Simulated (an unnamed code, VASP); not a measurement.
**AlAs in two plane-wave programs**

One calculation is typed for both programs; each brings its own data sets. How far apart do they land? The cell is taken from a series of runs on this material, whose earlier steps may have relaxed, scaled, displaced or heated it; both programs get it as it stands.

Method: plane waves, with VASP 6.6.1 beside it; PBE, in the unnamed code.

## Step 1: The structure

Symmetry: I-4m2, No. 119, tetragonal system. Conventional cell: a = 4.025 Å, b = 4.025 Å, c = 5.843 Å, α = 90.00°, β = 90.00°, γ = 90.00°. Nearest to Al lie 4 As at 2.49 Å. As has 4 Al at 2.49 Å nearest. Farther neighbours are not listed.

Structure file:

```cif
data_structure
_symmetry_space_group_name_H-M 'I-4m2'
_symmetry_Int_Tables_number 119
_cell_length_a 4.0254
_cell_length_b 4.0254
_cell_length_c 5.8426
_cell_angle_alpha 90.000
_cell_angle_beta 90.000
_cell_angle_gamma 90.000
_cell_volume 94.67
loop_
_atom_site_label
_atom_site_type_symbol
_atom_site_symmetry_multiplicity
_atom_site_Wyckoff_symbol
_atom_site_fract_x
_atom_site_fract_y
_atom_site_fract_z
_atom_site_occupancy
Al1 Al 2 a 0.00000 0.00000 0.00000 1
As1 As 2 c 0.00000 0.50000 0.25000 1
```

## Step 2: VASP: zone-centre phonons, PBE

Second derivatives magnify differences that forces hide, and they need a tight electronic threshold.

Lines of VASP's logs that name or quote its potential files are left out.

Input file INCAR:

```
SYSTEM = AlAs
PREC = Accurate
ENCUT = 500
EDIFF = 1E-08
NELM = 120
ISMEAR = 0
SIGMA = 0.01
LREAL = .FALSE.
ALGO = Normal
GGA = PE
NBANDS = 10
LORBIT = 11
LWAVE = .FALSE.
LCHARG = .FALSE.
ISIF = 2
IBRION = 8
LEPSILON = .TRUE.
LASPH = .TRUE.
GGA_COMPAT = .FALSE.
EFERMI = MIDGAP
KPAR = 2
```

Input file POSCAR:

```
AlAs
1.0
    0.0000000000      2.8464044809      2.9212996667
    2.8464044809      0.0000000000      2.9212996667
    2.8464044809      2.8464044809      0.0000000000
Al As
1 1
Direct
    0.0000000000      0.0000000000      0.0000000000
    0.7500000000      0.7500000000      0.7500000000
```

Input file KPOINTS:

```
Automatic mesh
0
Gamma
12 12 12
0 0 0
```

Potentials, in the order of the species: Al and As (PBE family, release 64).

Started as:

```sh
$ mpirun -np 2 vasp_std
```

Numbers of over 12 decimals in the logs are rounded to 6 here.

The log of the run:

```text
[banner, memory and clock lines left out]
running    2 mpi-ranks, on    1 nodes
 distrk:  each k-point on    1 cores,    2 groups
 distr:  one band on    1 cores,    1 groups

 POSCAR found type information on POSCAR AlAs
 POSCAR found :  2 types and       2 ions
 LDA part: xc-table for (Slater+PW92), standard interpolation
 POSCAR, INCAR and KPOINTS ok, starting setup
 FFT: planning ... GRIDC
 FFT: planning ... GRID_SOFT
 FFT: planning ... GRID
 WAVECAR not read
 entering main loop
       N       E                     dE             d eps       ncg     rms          rms(c)
DAV:   1     0.130469067686E+02    0.13047E+02   -0.28994E+03  3284   0.575E+02
DAV:   2    -0.866496410392E+01   -0.21712E+02   -0.20772E+02  4228   0.861E+01
DAV:   3    -0.959162681320E+01   -0.92666E+00   -0.92509E+00  4086   0.187E+01
DAV:   4    -0.959856880649E+01   -0.69420E-02   -0.69414E-02  3880   0.187E+00
DAV:   5    -0.959868496561E+01   -0.11616E-03   -0.11616E-03  3882   0.233E-01    0.310E+00
DAV:   6    -0.941436711725E+01    0.18432E+00   -0.36138E-01  3462   0.230E+00    0.179E+00
DAV:   7    -0.938482056134E+01    0.29547E-01   -0.16334E-01  3814   0.169E+00    0.668E-01
DAV:   8    -0.938540129140E+01   -0.58073E-03   -0.11289E-02  3494   0.528E-01    0.111E-01
DAV:   9    -0.938552155236E+01   -0.12026E-03   -0.41860E-04  3858   0.125E-01    0.646E-02
DAV:  10    -0.938566808780E+01   -0.14654E-03   -0.21942E-04  3582   0.846E-02    0.945E-03
DAV:  11    -0.938566971202E+01   -0.16242E-05   -0.25456E-05  4014   0.211E-02    0.655E-03
DAV:  12    -0.938566971184E+01    0.18377E-09   -0.16449E-06  3626   0.737E-03    0.273E-03
DAV:  13    -0.938566985820E+01   -0.14636E-06   -0.62689E-07  3662   0.365E-03    0.141E-03
DAV:  14    -0.938566984537E+01    0.12822E-07   -0.28860E-08  3752   0.915E-04    0.545E-04
DAV:  15    -0.938566985224E+01   -0.68699E-08   -0.40922E-09  1838   0.308E-04
   1 F= -.93856699E+01 E0= -.93856699E+01  d E =0.000000E+00
 Linear response reoptimize wavefunctions to high precision
DAV:   1    -0.938566985588E+01   -0.36326E-08   -0.56723E-10  2456   0.142E-04
DAV:   2    -0.938566985587E+01    0.28422E-11   -0.56137E-11  1792   0.505E-05
 Linear response G [H, r] |phi>, progress :
  Direction:   1
       N       E                     dE             d eps       ncg     rms
RMM:   1    -0.418926445876E+02   -0.41893E+02    0.56511E+01  8390   0.445E+01
RMM:   2    -0.341040478055E+02    0.77886E+01   -0.35257E+00  5362   0.114E+01
RMM:   3    -0.341145438405E+02   -0.10496E-01   -0.75640E-02  5452   0.161E+00
RMM:   4    -0.341143175970E+02    0.22624E-03   -0.23814E-03  5784   0.276E-01
RMM:   5    -0.341142617506E+02    0.55846E-04   -0.99678E-05  5771   0.570E-02
RMM:   6    -0.341142607554E+02    0.99517E-06   -0.11706E-05  5964   0.133E-02
RMM:   7    -0.341142602064E+02    0.54898E-06   -0.14104E-06  5967   0.329E-03
RMM:   8    -0.341142600707E+02    0.13574E-06    0.22180E-06  6189   0.898E-04
RMM:   9    -0.341142601229E+02   -0.52220E-07    0.14076E-07  5844   0.294E-04
RMM:  10    -0.341142601107E+02    0.12184E-07   -0.18919E-06  4617   0.138E-04
RMM:  11    -0.341142601263E+02   -0.15607E-07    0.22549E-06  3417   0.104E-04
RMM:  12    -0.341142601249E+02    0.14410E-08    0.10681E-06  2833   0.101E-04
RMM:  13    -0.341142601274E+02   -0.25054E-08    0.19531E-06  2264   0.101E-04
RMM:  14    -0.341142601257E+02    0.16558E-08    0.17600E-06  1979   0.101E-04
 Linear response G [H, r] |phi>, progress :
  Direction:   2
       N       E                     dE             d eps       ncg     rms
RMM:   1    -0.354350523940E+02   -0.35435E+02    0.89184E+01  8232   0.427E+01
RMM:   2    -0.302942864958E+02    0.51408E+01   -0.28603E+00  5337   0.103E+01
RMM:   3    -0.303069769893E+02   -0.12690E-01   -0.65921E-02  5462   0.147E+00
RMM:   4    -0.303067163039E+02    0.26069E-03   -0.21166E-03  5804   0.255E-01
RMM:   5    -0.303066682261E+02    0.48078E-04   -0.87205E-05  5785   0.530E-02
RMM:   6    -0.303066675660E+02    0.66010E-06   -0.93250E-06  6014   0.125E-02
RMM:   7    -0.303066671454E+02    0.42062E-06   -0.10250E-06  5998   0.309E-03
RMM:   8    -0.303066670174E+02    0.12795E-06   -0.10315E-06  6204   0.841E-04
RMM:   9    -0.303066670841E+02   -0.66697E-07   -0.31187E-06  5785   0.264E-04
RMM:  10    -0.303066670851E+02   -0.91540E-09   -0.50823E-07  4497   0.120E-04
RMM:  11    -0.303066670685E+02    0.16548E-07    0.69699E-07  3351   0.882E-05
RMM:  12    -0.303066670759E+02   -0.73473E-08    0.44761E-07  2797   0.846E-05
RMM:  13    -0.303066670768E+02   -0.98863E-09    0.15319E-06  2185   0.846E-05
RMM:  14    -0.303066670790E+02   -0.21410E-08    0.24832E-06  1946   0.844E-05
 Linear response G [H, r] |phi>, progress :
  Direction:   3
       N       E                     dE             d eps       ncg     rms
RMM:   1    -0.387297422455E+02   -0.38730E+02    0.68820E+01  8185   0.433E+01
RMM:   2    -0.321919560681E+02    0.65378E+01   -0.31519E+00  5313   0.108E+01
[...]
RMM:   4    -0.122127850136E+01   -0.19774E-05   -0.69128E-06  5515   0.142E-02
RMM:   5    -0.122127857804E+01   -0.76686E-07   -0.33032E-07  5488   0.321E-03
RMM:   6    -0.122127858177E+01   -0.37232E-08   -0.89619E-09  5567   0.732E-04
 change of polarisation eV/A/(eV/A) component  3 :     1.051    -0.555     2.443
[...]
RMM:   1    -0.119287774133E+01   -0.11929E+01   -0.51351E+00 12770   0.328E+00
RMM:   2    -0.122117042753E+01   -0.28293E-01   -0.12920E-02  9121   0.587E-01    0.152E+00
RMM:   3    -0.117935803466E+01    0.41812E-01   -0.37282E-02  9086   0.876E-01    0.860E-01
RMM:   4    -0.123982389932E+01   -0.60466E-01   -0.41224E-02  9157   0.986E-01    0.173E-01
RMM:   5    -0.126520158513E+01   -0.25378E-01   -0.15648E-03  9151   0.247E-01    0.267E-02
RMM:   6    -0.126601629926E+01   -0.81471E-03   -0.60079E-05  9575   0.393E-02    0.167E-02
RMM:   7    -0.126733433020E+01   -0.13180E-02   -0.29109E-05  9112   0.311E-02    0.195E-03
RMM:   8    -0.126736913591E+01   -0.34806E-04   -0.14508E-06  9829   0.411E-03    0.624E-04
RMM:   9    -0.126736582876E+01    0.33072E-05   -0.16312E-07  9499   0.195E-03    0.139E-04
RMM:  10    -0.126736975776E+01   -0.39290E-05   -0.55366E-08  9883   0.404E-04    0.780E-05
RMM:  11    -0.126736683162E+01    0.29261E-05   -0.67641E-08  8846   0.124E-04    0.123E-05
RMM:  12    -0.126736735832E+01   -0.52670E-06   -0.26749E-08  5484   0.344E-05    0.690E-06
 change of polarisation eV/A/(eV/A) component  3 :     0.819     0.177     2.286
 dielectric tensor                  component  3 :     3.129     0.678     9.740
 Linear response DOF=           4
 Linear response progress:
  Degree of freedom:   1/  4
       N       E                     dE             d eps       ncg     rms          rms(c)
RMM:   1    -0.706591005979E-02   -0.70659E-02    0.65313E-04 23539   0.537E-01
RMM:   2    -0.588860284917E-02    0.11773E-02   -0.52986E-04 14713   0.141E-01    0.449E-02
RMM:   3    -0.581301638939E-02    0.75586E-04   -0.23042E-05 15644   0.313E-02    0.285E-02
RMM:   4    -0.574029064397E-02    0.72726E-04   -0.17921E-05 14941   0.311E-02    0.200E-03
RMM:   5    -0.573084871344E-02    0.94419E-05   -0.65037E-07 16186   0.372E-03    0.103E-03
RMM:   6    -0.572518890113E-02    0.56598E-05   -0.13082E-07 15776   0.169E-03    0.351E-04
RMM:   7    -0.572465344216E-02    0.53546E-06   -0.25565E-08 16117   0.515E-04    0.110E-04
RMM:   8    -0.572461300730E-02    0.40435E-07   -0.79000E-09 16243   0.175E-04    0.213E-05
RMM:   9    -0.572459442270E-02    0.18585E-07   -0.17466E-09 16601   0.405E-05    0.776E-06
RMM:  10    -0.572458787448E-02    0.65482E-08   -0.10029E-09 16674   0.129E-05    0.836E-07
 first order change of Fermi-energy  -0.87316E-05
 force on displaced ion       1 direction 1 :  -8.575  -0.000   0.000
 Born effective charge ion    1 direction 1 :   2.111   0.000   0.000
 Linear response progress:
  Degree of freedom:   2/  4
       N       E                     dE             d eps       ncg     rms          rms(c)
RMM:   1    -0.707007681579E-02   -0.70701E-02    0.22230E-03 13459   0.544E-01
RMM:   2    -0.598490931700E-02    0.10852E-02   -0.50467E-04  8717   0.139E-01    0.455E-02
RMM:   3    -0.592021611740E-02    0.64693E-04   -0.18112E-05  9180   0.312E-02    0.287E-02
RMM:   4    -0.586362587408E-02    0.56590E-04   -0.16084E-05  8780   0.301E-02    0.221E-03
RMM:   5    -0.585333448566E-02    0.10291E-04   -0.43577E-07  9433   0.402E-03    0.993E-04
RMM:   6    -0.584793529477E-02    0.53992E-05   -0.85591E-08  9222   0.166E-03    0.367E-04
RMM:   7    -0.584730293123E-02    0.63236E-06   -0.68068E-09  9388   0.539E-04    0.106E-04
RMM:   8    -0.584719322486E-02    0.10971E-06   -0.31893E-10  9539   0.153E-04    0.340E-05
RMM:   9    -0.584718560346E-02    0.76214E-08    0.67653E-10  9535   0.531E-05    0.609E-06
 first order change of Fermi-energy   0.13480E+01
 force on displaced ion       1 direction 3 :  -0.000  -0.000  -8.674
 Born effective charge ion    1 direction 3 :   0.000   0.000   2.233
 Linear response progress:
  Degree of freedom:   3/  4
       N       E                     dE             d eps       ncg     rms          rms(c)
RMM:   1    -0.446773193074E-01   -0.44677E-01    0.86455E-02 22060   0.116E+00
RMM:   2    -0.447483878862E-01   -0.71069E-04   -0.84882E-04 15186   0.194E-01    0.822E-02
RMM:   3    -0.449394926354E-01   -0.19110E-03   -0.53792E-05 15727   0.398E-02    0.479E-02
RMM:   4    -0.453743889352E-01   -0.43490E-03   -0.46984E-05 15511   0.373E-02    0.590E-03
RMM:   5    -0.453705738005E-01    0.38151E-05   -0.14791E-06 16246   0.726E-03    0.214E-03
RMM:   6    -0.453634396756E-01    0.71341E-05   -0.33088E-08 16752   0.106E-03    0.123E-03
RMM:   7    -0.453598018442E-01    0.36378E-05   -0.24333E-08 15925   0.906E-04    0.767E-05
RMM:   8    -0.453599343152E-01   -0.13247E-06   -0.21706E-09 16777   0.176E-04    0.624E-05
RMM:   9    -0.453601298458E-01   -0.19553E-06   -0.76091E-10 16394   0.749E-05    0.957E-06
RMM:  10    -0.453601611189E-01   -0.31273E-07    0.49855E-11 17526   0.144E-05    0.503E-06
RMM:  11    -0.453601698202E-01   -0.87013E-08    0.53688E-09 16690   0.754E-06    0.892E-07
 first order change of Fermi-energy   0.49243E-04
 force on displaced ion       2 direction 1 :  -8.570  -0.000   0.000
 Born effective charge ion    2 direction 1 :  -2.118   0.000   0.000
 Linear response progress:
  Degree of freedom:   4/  4
       N       E                     dE             d eps       ncg     rms          rms(c)
RMM:   1    -0.447835749435E-01   -0.44784E-01    0.88995E-02 12778   0.116E+00
RMM:   2    -0.448916664501E-01   -0.10809E-03   -0.85635E-04  8969   0.194E-01    0.846E-02
RMM:   3    -0.450924771086E-01   -0.20081E-03   -0.60194E-05  9190   0.413E-02    0.491E-02
RMM:   4    -0.455450821395E-01   -0.45261E-03   -0.53413E-05  8996   0.389E-02    0.622E-03
RMM:   5    -0.455414771496E-01    0.36050E-05   -0.17031E-06  9436   0.788E-03    0.224E-03
RMM:   6    -0.455342539278E-01    0.72232E-05   -0.30924E-08  9722   0.112E-03    0.130E-03
RMM:   7    -0.455306205155E-01    0.36334E-05   -0.19435E-08  9326   0.902E-04    0.888E-05
RMM:   8    -0.455307623194E-01   -0.14180E-06   -0.13038E-09  9756   0.177E-04    0.584E-05
RMM:   9    -0.455309461573E-01   -0.18384E-06   -0.66281E-10  9542   0.785E-05    0.925E-06
RMM:  10    -0.455309642315E-01   -0.18074E-07   -0.79759E-10 10213   0.135E-05    0.557E-06
RMM:  11    -0.455309752902E-01   -0.11059E-07   -0.64917E-10  9622   0.708E-06    0.127E-06
RMM:  12    -0.455309786598E-01   -0.33696E-08   -0.73373E-09  8485   0.426E-06    0.549E-07
 first order change of Fermi-energy  -0.13474E+01
 force on displaced ion       2 direction 3 :   0.000   0.000  -8.670
 Born effective charge ion    2 direction 3 :   0.000   0.000  -2.239
 Born effective charges drift removed
 Linear response finished
```

From OUTCAR (step 2):

```text
ion  position               nearest neighbor table
   1  0.000  0.000  0.000-   2 2.49   2 2.49   2 2.49   2 2.49
   2  0.750  0.750  0.750-   1 2.49   1 2.49   1 2.49   1 2.49

  LATTYP: Found a body centered tetragonal cell.
 ALAT       =     4.0254238209
 C/A-ratio  =     1.4514246433

 Subroutine GETGRP returns: Found  8 space group operations
 (whereof  8 operations were pure point group operations)

The static configuration has the point symmetry D_2d.

 Found    163 irreducible k-points:

   k-points           NKPTS =    163   k-points in BZ     NKDIM =    163   number of bands    NBANDS=     10

   dimension x,y,z NGX =    30 NGY =   30 NGZ =   30
   dimension x,y,z NGXF=    60 NGYF=   60 NGZF=   60

   ENCUT  =  500.0 eV  36.75 Ry    6.06 a.u.   7.44  7.44  7.34*2*pi/ulx,y,z

   NELECT =       8.0000    total number of electrons

 k-points in reciprocal lattice and weights: Automatic mesh
   0.00000000  0.00000000  0.00000000       0.001
   0.08333333 -0.00000000  0.00000000       0.005
   0.16666667 -0.00000000  0.00000000       0.005
   0.25000000  0.00000000  0.00000000       0.005
   0.33333333 -0.00000000  0.00000000       0.005
   0.41666667  0.00000000  0.00000000       0.005
   0.50000000  0.00000000  0.00000000       0.002
   0.08333333  0.08333333  0.00000000       0.001
   0.16666667  0.08333333  0.00000000       0.005
[...]
-0.33333333  0.16666667  0.50000000       0.002
  -0.25000000  0.25000000  0.50000000       0.001

 average (electrostatic) potential at core
       1 -76.6070       2 -49.9466

  Total        0.0461744      0.0461744     -0.3973580      0.0000000      0.0000000      0.0000000
  in kB        1.5628344      1.5628344    -13.4490993      0.0000000      0.0000000      0.0000000
  external PRESSURE =      -3.4411435 kB  Pullay stress =       0.0000000 kB

  energy-cutoff  :      500.00
  volume of cell :       47.34
      direct lattice vectors                 reciprocal lattice vectors
     0.000000000  2.846404481  2.921299667    -0.175660207  0.175660207  0.171156696
     2.846404481  0.000000000  2.921299667     0.175660207 -0.175660207  0.171156696
     2.846404481  2.846404481  0.000000000     0.175660207  0.175660207 -0.171156696

 POSITION                                       TOTAL-FORCE (eV/Angst)
 -----------------------------------------------------------------------------------
      0.00000      0.00000      0.00000        -0.000000     -0.000000     -0.000000
      4.26961      4.26961      4.38195         0.000000      0.000000      0.000000
 -----------------------------------------------------------------------------------
    total drift:                               -0.000000     -0.000000      0.000000

 MACROSCOPIC STATIC DIELECTRIC TENSOR (including local field effects in DFT)
 ------------------------------------------------------
           9.604253    -0.000000     0.000000
          -0.000000     9.604253     0.000000
           0.000000     0.000000     9.740427
 ------------------------------------------------------

 PIEZOELECTRIC TENSOR (including local field effects)  for field in x, y, z        (C/m^2)
          XX          YY          ZZ          XY          YZ          ZX
  --------------------------------------------------------------------------------
  x     0.00000     0.00000     0.00000     0.00000     0.67884     0.00000
  y     0.00000     0.00000     0.00000     0.00000     0.00000     0.67884
  z     0.00000     0.00000     0.00000     0.66119     0.00000     0.00000

 BORN EFFECTIVE CHARGES (including local field effects) (in |e|, cummulative output)
 ---------------------------------------------------------------------------------
 ion    1
    1     2.11555     0.00000     0.00000
    2     0.00000     2.11555     0.00000
    3     0.00000     0.00000     2.23634
 ion    2
    1    -2.11555     0.00000     0.00000
    2     0.00000    -2.11555     0.00000
    3     0.00000     0.00000    -2.23634

 Eigenvectors and eigenvalues of the dynamical matrix
 ----------------------------------------------------

   1 f  =   10.336940 THz    64.948910 2PiTHz  344.803207 cm-1    42.750130 meV
             X         Y         Z           dx          dy          dz
      0.000000  0.000000  0.000000     0.000000    0.000000    0.857503
      4.269607  4.269607  4.381950     0.000000    0.000000   -0.514479

   2 f  =   10.277713 THz    64.576774 2PiTHz  342.827596 cm-1    42.505186 meV
             X         Y         Z           dx          dy          dz
      0.000000  0.000000  0.000000     0.723722    0.459957    0.000000
      4.269607  4.269607  4.381950    -0.434189   -0.275946    0.000000

   3 f  =   10.277713 THz    64.576774 2PiTHz  342.827596 cm-1    42.505186 meV
             X         Y         Z           dx          dy          dz
      0.000000  0.000000  0.000000     0.459957   -0.723722    0.000000
      4.269607  4.269607  4.381950    -0.275946    0.434189    0.000000

   4 f/i=    0.000974 THz     0.006119 2PiTHz    0.032483 cm-1     0.004027 meV
             X         Y         Z           dx          dy          dz
      0.000000  0.000000  0.000000     0.000000    0.000000   -0.514479
      4.269607  4.269607  4.381950     0.000000    0.000000   -0.857503

   5 f/i=    0.001224 THz     0.007689 2PiTHz    0.040819 cm-1     0.005061 meV
             X         Y         Z           dx          dy          dz
      0.000000  0.000000  0.000000    -0.514247   -0.014701    0.000000
      4.269607  4.269607  4.381950    -0.857166   -0.024504    0.000000

   6 f/i=    0.001224 THz     0.007689 2PiTHz    0.040819 cm-1     0.005061 meV
             X         Y         Z           dx          dy          dz
      0.000000  0.000000  0.000000    -0.014701    0.514247    0.000000
      4.269607  4.269607  4.381950    -0.024504    0.857166    0.000000

 MACROSCOPIC STATIC DIELECTRIC TENSOR IONIC CONTRIBUTION
 ------------------------------------------------------
           1.995703    -0.000000     0.000000
          -0.000000     1.995703     0.000000
           0.000000     0.000000     2.204563
 ------------------------------------------------------

 ELASTIC MODULI CONTR FROM IONIC RELAXATION (kBar)
 Direction    XX          YY          ZZ          XY          YZ          ZX
 --------------------------------------------------------------------------------
 XX           0.0000      0.0000      0.0000      0.0000      0.0000      0.0000
 YY           0.0000      0.0000      0.0000      0.0000      0.0000      0.0000
 ZZ           0.0000      0.0000      0.0000      0.0000      0.0000      0.0000
 XY           0.0000      0.0000      0.0000   -172.3701      0.0000      0.0000
 YZ           0.0000      0.0000      0.0000      0.0000   -182.6536      0.0000
 ZX           0.0000      0.0000      0.0000      0.0000      0.0000   -171.1053
 --------------------------------------------------------------------------------

 PIEZOELECTRIC TENSOR IONIC CONTR  for field in x, y, z        (C/m^2)
          XX          YY          ZZ          XY          YZ          ZX
  --------------------------------------------------------------------------------
  x     0.00000     0.00000     0.00000     0.00000    -0.56811     0.00000
  y     0.00000     0.00000     0.00000     0.00000     0.00000    -0.54986
  z     0.00000     0.00000     0.00000    -0.58005     0.00000     0.00000
```

The dielectric response converges more slowly with the mesh than energies do, so tensor and charges may still move on a finer one.

(Continued in part 2 of 2.)

[Lines on the potential files, build, host, timing and source positions are cut from VASP's logs without a mark.]

[Logs are printed without paths, hosts, clocks, repeated set-up lines and the standing remarks that a program may print on its own settings, such as how far it seeks lower states.]

[Hosts, paths, dates, database ids (printed as entryN), source tags and the programs' standing remarks are cut or masked in the printed files.]

[VASP runs that did not converge can be left out without a line of their own.]
